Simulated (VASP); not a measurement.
# LaNi2P2 (I4/mmm) in VASP: notebook, part 2 of 2

VASP 6.6.1. The steps go on from the part before.

**4. Single point, PBEsol**

This run uses another cell than the first one, of 14.92 Å³/atom.

File INCAR:

```
SYSTEM = LaNi2P2
  PREC = Accurate
  ENCUT = 520
  EDIFF = 1E-7
  ISMEAR = 0
  SIGMA = 0.1
  LREAL = .FALSE.
  LASPH = .TRUE.
  NELM = 80
  ALGO = Normal
  ISIF = 2
  LWAVE = .FALSE.
  LCHARG = .TRUE.
  GGA = PS
  LELF = .TRUE.
  LVHAR = .TRUE.
  NBANDS = 28
```

File KPOINTS:

```
regular mesh
0
G
  12 12 12
  0 0 0
```

File POSCAR:

```
LaNi2P2
1.0
   -1.9804045634      1.9804045634      4.7548627486
    1.9804045634     -1.9804045634      4.7548627486
    1.9804045634      1.9804045634     -4.7548627486
La Ni P
1 2 2
Direct
    0.0000000000      0.0000000000      0.0000000000
    0.7500000000      0.2500000000      0.5000000000
    0.2500000000      0.7500000000      0.5000000000
    0.3691328650      0.3691328650      0.0000000000
    0.6308671350      0.6308671350      0.0000000000
```

Potentials or basis: VASP PAW PBE potentials, release 64 (La, Ni, P).

Started as:

```console
cat potpaw_PBE.64/La/POTCAR potpaw_PBE.64/Ni/POTCAR potpaw_PBE.64/P/POTCAR > POTCAR
mpirun -np 1 vasp_std > vasp.out
```

OUTCAR:

```text
SYSTEM = LaNi2P2
   PREC = Accurate
   ENCUT = 520
   EDIFF = 1E-7
   ISMEAR = 0
   LREAL = .FALSE.
   LASPH = .TRUE.
   NELM = 80
   ISIF = 2
   GGA = PS

 ion  position               nearest neighbor table
   1  0.000  0.000  0.000-   5 3.06   5 3.06   5 3.06   4 3.06   5 3.06   4 3.06   4 3.06   4 3.06
                             2 3.09   3 3.09   2 3.09   3 3.09   2 3.09   2 3.09   3 3.09   3 3.09
   2  0.750  0.250  0.500-   4 2.28   5 2.28   4 2.28   5 2.28   3 2.80   3 2.80   3 2.80   3 2.80
                             1 3.09   1 3.09   1 3.09   1 3.09
   3  0.250  0.750  0.500-   4 2.28   5 2.28   4 2.28   5 2.28   2 2.80   2 2.80   2 2.80   2 2.80
                             1 3.09   1 3.09   1 3.09   1 3.09
   4  0.369  0.369  0.000-   2 2.28   3 2.28   3 2.28   2 2.28   5 2.49   1 3.06   1 3.06   1 3.06
                             1 3.06
   5  0.631  0.631  0.000-   3 2.28   2 2.28   2 2.28   3 2.28   4 2.49   1 3.06   1 3.06   1 3.06
                             1 3.06

  LATTYP: Found a body centered tetragonal cell.
 ALAT       =     3.9608091268
 C/A-ratio  =     2.4009552576

  Lattice vectors:

 A1 = (  -1.9804045634,   1.9804045634,   4.7548627486)
 A2 = (   1.9804045634,  -1.9804045634,   4.7548627486)
[... 187 lines left out ...]
 fundamental gap:      0.0094601957
 Fermi energy:        10.6463106637

 k-point     1 :       0.0000    0.0000    0.0000
  band No.  band energies     occupation
      1     -21.3097      2.00000
      2      -5.3829      2.00000
      3      -5.0418      2.00000
      4      -5.0418      2.00000
      5      -2.5959      2.00000
      6       0.8177      2.00000
[... 733 lines left out ...]
     27      13.6820      0.00000
     28      13.7461      0.00000

 [... further k-points ...]

------------------------ aborting loop because EDIFF is reached ----------------------------------------

  FORCE on cell =-STRESS in cart. coord.  units (eV):
  Direction    XX          YY          ZZ          XY          YZ          ZX
  --------------------------------------------------------------------------------------
  -------------------------------------------------------------------------------------
  Total        0.0671427      0.0671427     -0.0082598      0.0000000      0.0000000      0.0000000
  in kB        1.4421272      1.4421272     -0.1774077      0.0000000      0.0000000      0.0000000
  external PRESSURE =       0.9022822 kB  Pullay stress =       0.0000000 kB

 VOLUME and BASIS-vectors are now :
 -----------------------------------------------------------------------------
  energy-cutoff  :      520.00
  volume of cell :       74.59
      direct lattice vectors                 reciprocal lattice vectors
    -1.980404563  1.980404563  4.754862749     0.000000000  0.252473666  0.105155506
     1.980404563 -1.980404563  4.754862749     0.252473666  0.000000000  0.105155506
     1.980404563  1.980404563 -4.754862749     0.252473666  0.252473666  0.000000000

 POSITION                                       TOTAL-FORCE (eV/Angst)
 -----------------------------------------------------------------------------------
      0.00000      0.00000      0.00000         0.000000      0.000000      0.000000
      0.00000      1.98040      2.37743         0.000000      0.000000      0.000000
      1.98040      0.00000      2.37743         0.000000      0.000000      0.000000
      0.00000      0.00000      3.51035         0.000000      0.000000      0.030969
      0.00000      0.00000      5.99937        -0.000000     -0.000000     -0.030969
 -----------------------------------------------------------------------------------
    total drift:                               -0.000000     -0.000000      0.000000

  FREE ENERGIE OF THE ION-ELECTRON SYSTEM (eV)
  ---------------------------------------------------
  free  energy   TOTEN  =       -34.5652054039 eV

  energy  without entropy=      -34.5568631175  energy(sigma->0) =      -34.56103426
```

OSZICAR:

```text
N       E                     dE             d eps       ncg     rms          rms(c)
DAV:   1     0.301042653269E+03    0.30104E+03   -0.16190E+04  9624   0.211E+03
[... 15 lines left out ...]
DAV:  17    -0.345652005481E+02   -0.31240E-05   -0.10628E-05 16656   0.278E-02    0.179E-02
DAV:  18    -0.345652067828E+02   -0.62347E-05   -0.30928E-05 15584   0.404E-02    0.277E-02
DAV:  19    -0.345652061901E+02    0.59263E-06   -0.39752E-06 17448   0.146E-02    0.219E-02
DAV:  20    -0.345652058887E+02    0.30147E-06   -0.15046E-06 15656   0.792E-03    0.171E-02
DAV:  21    -0.345652055786E+02    0.31008E-06   -0.20582E-06 16960   0.910E-03    0.104E-02
DAV:  22    -0.345652053424E+02    0.23618E-06   -0.19358E-06 16840   0.111E-02    0.174E-03
DAV:  23    -0.345652054039E+02   -0.61520E-07   -0.27321E-07 12740   0.386E-03
   1 F= -.34565205E+02 E0= -.34561034E+02  d E =-.834229E-02
```

stdout:

```text
POSCAR found type information on POSCAR LaNiP
 POSCAR found :  3 types and       5 ions
 scaLAPACK will be used
 -----------------------------------------------------------------------------
|                                                                             |
|                                                                             |
|     You enforced a specific xc type in the INCAR file but a different       |
|     I HOPE YOU KNOW WHAT YOU ARE DOING!                                     |
|                                                                             |
 -----------------------------------------------------------------------------

 LDA part: xc-table for (Slater+PW92), standard interpolation
 POSCAR, INCAR and KPOINTS ok, starting setup
 FFT: planning ... GRIDC
 FFT: planning ... GRID_SOFT
 FFT: planning ... GRID
 WAVECAR not read
 entering main loop
```

Wall time 16 min (1 thread of Intel Xeon Platinum 8259CL at 2.50GHz (Skylake/Cascade Lake), shared host); peak memory 0.54 GiB.

What came out:

```
Free energy            : -34.5652 eV
Pressure               : 0.1 GPa
Largest force          : 0.031 eV/Å
Band gap on the k mesh : zero (an odd number of electrons rules out a gap without spin polarisation)
```

Forces in eV/Å, atoms in the order of the input:
```
La   0.000  0.000  0.000
Ni   0.000  0.000  0.000
Ni   0.000  0.000  0.000
P    0.000  0.000  0.031
P    0.000  0.000 -0.031
```

Levels at points of the mesh, in eV from the Fermi level:
```
           k point  band 19  band 20  band 21  band 22  band 23  band 24
(0.00, 0.00, 0.00)    -1.16    -0.91     0.26     0.26     1.84     2.86
(0.50, 0.00, 0.00)    -0.86     0.13     0.50     0.69     2.15     2.39
(0.50, 0.50, 0.00)    -1.25    -0.74    -0.72     0.47     2.37     2.75
(0.50, 0.50, 0.50)    -0.65     0.08     0.91     1.87     1.87     2.10
```

Caveat: the PAW data sets were made with another functional, which shifts forces and pressure a little; spin-orbit coupling is left out, which moves the levels of the heavy elements. Spin polarisation is off, so any magnetic state and its effect on volume and gap are missing.

**5. Summary**

```csv
cell,k mesh,gap on the mesh (eV),pressure (GPa),largest force (eV/Å)
"a = 5.588 Å, angles 138.0, 138.0, 60.9°, 5 atoms, atomic positions A",6 × 6 × 6,none,-6.1,0.83
"a = 5.497 Å, angles 137.7, 137.7, 61.4°, 5 atoms, atomic positions B",8 × 8 × 8,none,0.3,0.01
"a = 5.518 Å, angles 137.9, 137.9, 61.0°, 5 atoms, atomic positions C",12 × 12 × 12,none,0.1,0.03
```

Alike in all rows: task single point; level PBEsol; potentials or basis VASP PAW PBE potentials, release 64 (La, Ni, P); no spin polarisation; cutoff (eV) 520; smearing gaussian 0.1 eV.

Caveats: the PAW data sets were made with another functional, which shifts forces and pressure a little; spin-orbit coupling is left out, which moves the levels of the heavy elements; the cell stands under tension (at least some runs).

Total energies depend on the potentials used, so only differences within one code and one set of settings carry meaning.

The gap in the log of VASP goes by the Fermi energy; the results here count the filled bands.